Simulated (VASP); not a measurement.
# Te2Os (Pa-3) in VASP: single point with PBE+D3(BJ)

Aim: the single point of Te2Os with PBE+D3(BJ).

Everything below comes from runs of VASP 6.6.1. Logs are shortened: lines on timing, memory, paths and dates and some standing lists are left out, and cuts for length are marked.

**1. The structure**

The structure is cubic, space group Pa-3 (No. 205). The conventional cell has a = 6.407 Å, b = 6.407 Å, c = 6.407 Å, α = 90.00°, β = 90.00°, γ = 90.00°. Te (site symmetry 3) has 3 Os at 2.65 Å and 1 Te at 2.84 Å as nearest neighbours. Os (site symmetry -3) is surrounded by 6 Te at 2.65 Å.

The cell comes from a database or a generator and needn't be the stable form of this composition.

**2. Single point, PBE+D3(BJ)**

Input file INCAR:

```
SYSTEM = Te2Os
PREC = Accurate
ENCUT = 520
EDIFF = 1E-7
ISMEAR = 0
SIGMA = 0.1
LREAL = .FALSE.
LASPH = .TRUE.
NELM = 100
ALGO = Fast
ISIF = 2
LWAVE = .FALSE.
LCHARG = .FALSE.
GGA = PE
IVDW = 12
NBANDS = 52
```

Input file KPOINTS:

```
Automatic mesh
0
G
  6 6 6
  0 0 0
```

Input file POSCAR:

```
Te2Os
1.0
    6.4069179788      0.0000000000      0.0000000000
    0.0000000000      6.4069179788      0.0000000000
    0.0000000000      0.0000000000      6.4069179788
Te Os
8 4
Direct
    0.3721021962      0.1278978038      0.8721021962
    0.1278978038      0.8721021962      0.3721021962
    0.8721021962      0.3721021962      0.1278978038
    0.6278978038      0.6278978038      0.6278978038
    0.3721021962      0.3721021962      0.3721021962
    0.1278978038      0.6278978038      0.8721021962
    0.8721021962      0.1278978038      0.6278978038
    0.6278978038      0.8721021962      0.1278978038
    0.0000000000      0.5000000000      0.5000000000
    0.5000000000      0.5000000000      0.0000000000
    0.5000000000      0.0000000000      0.5000000000
    0.0000000000      0.0000000000      0.0000000000
```

Potentials or basis: VASP PAW PBE potentials, release 64 (Te, Os).

Run with:

```
cat potpaw_PBE.64/Te/POTCAR potpaw_PBE.64/Os/POTCAR > POTCAR
mpirun -np 1 vasp_std > vasp.out
```

OUTCAR:

```text
SYSTEM = Te2Os
   PREC = Accurate
   ENCUT = 520
   EDIFF = 1E-7
   ISMEAR = 0
   LREAL = .FALSE.
   LASPH = .TRUE.
   NELM = 100
   ISIF = 2
   GGA = PE
   IVDW = 12
 IVDW          = 12

 ion  position               nearest neighbor table
   1  0.372  0.128  0.872-  10 2.65  11 2.65  12 2.65   8 2.84   6 3.57   7 3.57   5 3.57   5 3.57
                             6 3.57   7 3.57
   2  0.128  0.872  0.372-   9 2.65  11 2.65  12 2.65   7 2.84   6 3.57   5 3.57   8 3.57   6 3.57
                             5 3.57   8 3.57
   3  0.872  0.372  0.128-   9 2.65  10 2.65  12 2.65   6 2.84   5 3.57   7 3.57   8 3.57   7 3.57
                             8 3.57   5 3.57
   4  0.628  0.628  0.628-   9 2.65  10 2.65  11 2.65   5 2.84   6 3.57   7 3.57   8 3.57   8 3.57
                             7 3.57   6 3.57
   5  0.372  0.372  0.372-   9 2.65  10 2.65  11 2.65   4 2.84   2 3.57   3 3.57   1 3.57   1 3.57
                             2 3.57   3 3.57
   6  0.128  0.628  0.872-   9 2.65  10 2.65  12 2.65   3 2.84   2 3.57   1 3.57   4 3.57   2 3.57
                             1 3.57   4 3.57
   7  0.872  0.128  0.628-   9 2.65  11 2.65  12 2.65   2 2.84   1 3.57   3 3.57   4 3.57   3 3.57
                             4 3.57   1 3.57
   8  0.628  0.872  0.128-  10 2.65  11 2.65  12 2.65   1 2.84   2 3.57   3 3.57   4 3.57   4 3.57
                             3 3.57   2 3.57
   9  0.000  0.500  0.500-   2 2.65   3 2.65   4 2.65   5 2.65   6 2.65   7 2.65
  10  0.500  0.500  0.000-   1 2.65   3 2.65   4 2.65   5 2.65   6 2.65   8 2.65
  11  0.500  0.000  0.500-   1 2.65   2 2.65   4 2.65   5 2.65   7 2.65   8 2.65
  12  0.000  0.000  0.000-   1 2.65   2 2.65   3 2.65   6 2.65   7 2.65   8 2.65

  LATTYP: Found a simple cubic cell.
 ALAT       =     6.4069179788

  Lattice vectors:

 A1 = (   6.4069179788,   0.0000000000,   0.0000000000)
 A2 = (   0.0000000000,   6.4069179788,   0.0000000000)
 A3 = (   0.0000000000,   0.0000000000,   6.4069179788)

Analysis of symmetry for initial positions (statically):
=====================================================================
 Subroutine PRICEL returns:
 Original cell was already a primitive cell.

 Routine SETGRP: Setting up the symmetry group for a
 simple cubic supercell.

 Subroutine GETGRP returns: Found 24 space group operations
 (whereof  6 operations were pure point group operations)
 out of a pool of 48 trial point group operations.

The static configuration has the point symmetry S_6 .
 The point group associated with its full space group is T_h .

Analysis of symmetry for dynamics (positions and initial velocities):
=====================================================================
 Subroutine PRICEL returns:
 Original cell was already a primitive cell.

 Routine SETGRP: Setting up the symmetry group for a
 simple cubic supercell.

 Subroutine GETGRP returns: Found 24 space group operations
 (whereof  6 operations were pure point group operations)
 out of a pool of 48 trial point group operations.

The dynamic configuration has the point symmetry S_6 .
 The point group associated with its full space group is T_h .

 Subroutine INISYM returns: Found 24 space group operations
 (whereof  6 operations are pure point group operations),
 and found     1 'primitive' translations

----------------------------------------------------------------------------------------

                                     Primitive cell

  volume of cell :     262.9950

  direct lattice vectors                    reciprocal lattice vectors
     6.406917979  0.000000000  0.000000000     0.156081286  0.000000000  0.000000000
     0.000000000  6.406917979  0.000000000     0.000000000  0.156081286  0.000000000
     0.000000000  0.000000000  6.406917979     0.000000000  0.000000000  0.156081286

  length of vectors
     6.406917979  6.406917979  6.406917979     0.156081286  0.156081286  0.156081286

  position of ions in fractional coordinates (direct lattice)
     0.372102196  0.127897804  0.872102196
     0.127897804  0.872102196  0.372102196
     0.872102196  0.372102196  0.127897804
     0.627897804  0.627897804  0.627897804
     0.372102196  0.372102196  0.372102196
     0.127897804  0.627897804  0.872102196
     0.872102196  0.127897804  0.627897804
     0.627897804  0.872102196  0.127897804
     0.000000000  0.500000000  0.500000000
     0.500000000  0.500000000  0.000000000
     0.500000000  0.000000000  0.500000000
     0.000000000  0.000000000  0.000000000

  ion indices of the primitive-cell ions
   primitive index   ion index
                 1           1
                 2           2
                 3           3
                 4           4
                 5           5
                 6           6
                 7           7
                 8           8
                 9           9
                10          10
                11          11
                12          12

----------------------------------------------------------------------------------------

 KPOINTS: Automatic mesh

Automatic generation of k-mesh.
 Grid dimensions read from file:
 generate k-points for:    6    6    6

 Generating k-lattice:

  Cartesian coordinates                     Fractional coordinates (reciprocal lattice)
     0.026013548  0.000000000  0.000000000     0.166666667  0.000000000  0.000000000
     0.000000000  0.026013548  0.000000000     0.000000000  0.166666667  0.000000000
     0.000000000  0.000000000  0.026013548     0.000000000  0.000000000  0.166666667

  Length of vectors
     0.026013548  0.026013548  0.026013548

  Shift w.r.t. Gamma in fractional coordinates (k-lattice)
     0.000000000  0.000000000  0.000000000

 Subroutine IBZKPT returns following result:
 ===========================================

 Found     24 irreducible k-points:

 Following reciprocal coordinates:
            Coordinates               Weight
  0.000000  0.000000  0.000000      1.000000
  0.166667  0.000000  0.000000      6.000000
  0.333333  0.000000  0.000000      6.000000
  0.500000  0.000000  0.000000      3.000000
  0.166667  0.166667  0.000000     12.000000
  0.333333  0.166667  0.000000     12.000000
[... 16 lines left out ...]
  0.500000  0.500000  0.333333      6.000000
  0.500000  0.500000  0.500000      1.000000
   k-points           NKPTS =     24   k-points in BZ     NKDIM =     24   number of bands    NBANDS=     52
   number of dos      NEDOS =    301   number of ions     NIONS =     12
   total plane-waves  NPLWV = 110592
   dimension x,y,z NGX =    48 NGY =   48 NGZ =   48
   dimension x,y,z NGXF=    96 NGYF=   96 NGZF=   96
   ions per type =               8   4
   NGX,Y,Z   is equivalent  to a cutoff of  12.45, 12.45, 12.45 a.u.
   NGXF,Y,Z  is equivalent  to a cutoff of  24.91, 24.91, 24.91 a.u.
 SYSTEM =  Te2Os
   PREC   = accura    normal or accurate (medium, high low for compatibility)
   ISTART =      0    job   : 0-new  1-cont  2-samecut
   ICHARG =      2    charge: 1-file 2-atom 10-const
   ISPIN  =      1    spin polarized calculation?
   LNONCOLLINEAR =      F non collinear calculations
   LSORBIT =      F    spin-orbit coupling
   LASPH  =      T    aspherical Exc in radial PAW
   ENCUT  =  520.0 eV  38.22 Ry    6.18 a.u.  11.91 11.91 11.91*2*pi/ulx,y,z
   NELM   =    100;   NELMIN=  2; NELMDL= -5     # of ELM steps
   EDIFF  = 0.1E-06   stopping-criterion for ELM
   LREAL  =      F    real-space projection
   EDIFFG = 0.1E-05   stopping-criterion for IOM
   NSW    =      0    number of steps for IOM
   IBRION =     -1    ionic relax: 0-MD 1-quasi-New 2-CG
   NFREE  =      0    steps in history (QN), initial steepest desc. (CG)
   ISIF   =      2    stress and relaxation
   ISYM   =      2    0-nonsym 1-usesym 2-fastsym
   POTIM  = 0.5000    time-step for ionic-motion
   TEBEG  =    0.0;   TEEND  =   0.0 temperature during run
   PSTRESS=    0.0 pullay stress
   NELECT =      80.0000    total number of electrons
   NUPDOWN=      -1.0000    fix difference up-down
   EMIN   =  10.00;   EMAX   =-10.00  energy-range for DOS
   EFERMI =   0.00;   METHOD = LEGACY
   ISMEAR =     0;   SIGMA  =   0.10  broadening in eV -4-tet -1-fermi 0-gaus
   EFERMI_NEDOS =   21; number of points for ismear=-14 and -15
   IALGO  =     68    algorithm
   IMIX   =      4    mixing-type and parameters
     AMIX     =   0.40;   BMIX     =  1.00
     AMIX_MAG =   1.60;   BMIX_MAG =  1.00
  volume/ion in A,a.u.               =      21.92       147.90
  Fermi-wavevector in a.u.,A,eV,Ry     =   1.101004  2.080596 16.493123  1.212210
  Thomas-Fermi vector in A             =   2.237425
   LORBIT       =      0    0 simple, 1 ext, 2 COOP (PROOUT), +10 PAW based schemes
   GGA     = PE    functional components
   LHFCALC =     F    Hartree Fock is set to
   AEXX    =    0.0000 exact exchange contribution
   IVDW    =    12    specifies the selected vdW correction
   LEPSILON=     F    determine dielectric tensor
   LRPA    =     F    only Hartree local field effects (RPA)
 non-spin polarized calculation
 RMM-DIIS sequential band-by-band and
 Gauss-broadening in eV      SIGMA  =   0.10
  energy-cutoff  :      520.00
  volume of cell :      263.00
 maximum number of plane-waves:      7120
   NGX = 23   NGY = 23   NGZ = 23

 number of electron      79.9999995 magnetization

 Free energy of the ion-electron system (eV)
  ---------------------------------------------------
  ext. energy  EPLUGINS =         0.00000000
  ---------------------------------------------------
  free energy    TOTEN  =       -70.86887544 eV

  energy without entropy =      -70.86719769  energy(sigma->0) =      -70.86803657

 E-fermi :   8.6729     XC(G=0): -11.1690

 val. band max:        8.5827021097   @ k =   0.3333   0.0000   0.0000
 cond. band min:       8.8281945276   @ k =   0.1667   0.0000   0.0000
 fundamental gap:      0.2454924178
 Fermi energy:         8.6728681153

 k-point     1 :       0.0000    0.0000    0.0000
  band No.  band energies     occupation
      1      -5.4184      2.00000
      2      -3.4441      2.00000
      3      -3.4441      2.00000
      4      -3.4441      2.00000
      5      -2.1969      2.00000
      6      -2.1969      2.00000
[... 44 lines left out ...]
     51      13.7491      0.00000
     52      14.0013      0.00000

 k-point     2 :       0.1667    0.0000    0.0000
  band No.  band energies     occupation
      1      -5.3246      2.00000
      2      -3.6493      2.00000
      3      -3.4071      2.00000
      4      -3.3983      2.00000
      5      -2.1827      2.00000
      6      -2.1792      2.00000
[... 44 lines left out ...]
     51      13.0203      0.00000
     52      13.9390      0.00000

 k-point     3 :       0.3333    0.0000    0.0000
  band No.  band energies     occupation
      1      -5.0514      2.00000
      2      -4.1168      2.00000
      3      -3.3224      2.00000
      4      -3.3036      2.00000
      5      -2.1505      2.00000
      6      -2.1327      2.00000
[... 44 lines left out ...]
     51      12.8182      0.00000
     52      13.7947      0.00000
[... 1046 lines left out ...]
 k-point    23 :       0.5000    0.5000    0.3333
  band No.  band energies     occupation
      1      -3.7034      2.00000
      2      -3.7034      2.00000
      3      -3.7034      2.00000
      4      -3.7034      2.00000
      5      -2.5619      2.00000
      6      -2.5619      2.00000
[... 44 lines left out ...]
     51      12.3307      0.00000
     52      12.3307      0.00000

 k-point    24 :       0.5000    0.5000    0.5000
  band No.  band energies     occupation
      1      -3.5827      2.00000
      2      -3.5827      2.00000
      3      -3.5827      2.00000
      4      -3.5827      2.00000
      5      -2.7348      2.00000
      6      -2.7348      2.00000
[... 44 lines left out ...]
     51      12.4105      0.00000
     52      12.4105      0.00000

------------------------ aborting loop because EDIFF is reached ----------------------------------------

 Edisp (eV)   -6.96291

 E8    (eV) :    -3.2581

  FORCE on cell =-STRESS in cart. coord.  units (eV):
  Direction    XX          YY          ZZ          XY          YZ          ZX
  --------------------------------------------------------------------------------------
  -------------------------------------------------------------------------------------
  Total      -0.19294    -0.19294    -0.19294    -0.00000    -0.00000    -0.00000
  in kB      -1.17537    -1.17537    -1.17537    -0.00000    -0.00000    -0.00000
  external pressure =       -1.18 kB  Pullay stress =        0.00 kB

 VOLUME and BASIS-vectors are now :
 -----------------------------------------------------------------------------
  energy-cutoff  :      520.00
  volume of cell :      263.00
      direct lattice vectors                 reciprocal lattice vectors
     6.406917979  0.000000000  0.000000000     0.156081286  0.000000000  0.000000000
     0.000000000  6.406917979  0.000000000     0.000000000  0.156081286  0.000000000
     0.000000000  0.000000000  6.406917979     0.000000000  0.000000000  0.156081286

 POSITION                                       TOTAL-FORCE (eV/Angst)
 -----------------------------------------------------------------------------------
      2.38403      0.81943      5.58749        -0.001732      0.001732     -0.001732
      0.81943      5.58749      2.38403         0.001732     -0.001732     -0.001732
      5.58749      2.38403      0.81943        -0.001732     -0.001732      0.001732
      4.02289      4.02289      4.02289         0.001732      0.001732      0.001732
      2.38403      2.38403      2.38403        -0.001732     -0.001732     -0.001732
      0.81943      4.02289      5.58749         0.001732      0.001732     -0.001732
      5.58749      0.81943      4.02289        -0.001732      0.001732      0.001732
      4.02289      5.58749      0.81943         0.001732     -0.001732      0.001732
      0.00000      3.20346      3.20346         0.000000     -0.000000     -0.000000
      3.20346      3.20346      0.00000         0.000000     -0.000000     -0.000000
      3.20346      0.00000      3.20346         0.000000     -0.000000     -0.000000
      0.00000      0.00000      0.00000         0.000000     -0.000000     -0.000000
 -----------------------------------------------------------------------------------
    total drift:                                0.000000     -0.000000     -0.000000

  FREE ENERGIE OF THE ION-ELECTRON SYSTEM (eV)
  ---------------------------------------------------
  free  energy   TOTEN  =       -77.8317897961 eV

  energy  without entropy=      -77.8301120462  energy(sigma->0) =      -77.83095092
```

Run time: 6.2 min. Hardware: 1 thread of Intel Xeon Platinum 8559C (Emerald Rapids), shared host; peak memory 0.48 GiB.

What came out:

| Quantity | Value |
| --- | --- |
| Free energy | -77.8318 eV |
| Pressure | -0.1 GPa |
| Band gap on the k mesh | none (metal or under the smearing width) |
| Dispersion energy per atom | -0.580 eV |

Forces on the atoms (eV/Å):
```
Te  -0.002  0.002 -0.002
Te   0.002 -0.002 -0.002
Te  -0.002 -0.002  0.002
Te   0.002  0.002  0.002
Te  -0.002 -0.002 -0.002
Te   0.002  0.002 -0.002
Te  -0.002  0.002  0.002
Te   0.002 -0.002  0.002
Os   0.000  0.000  0.000
Os   0.000  0.000  0.000
Os   0.000  0.000  0.000
Os   0.000  0.000  0.000
```

Caveat: pairwise dispersion overbinds metals, which lowers pressure and volume. The run has no spin-orbit coupling, so splittings on Os, Te are missing.
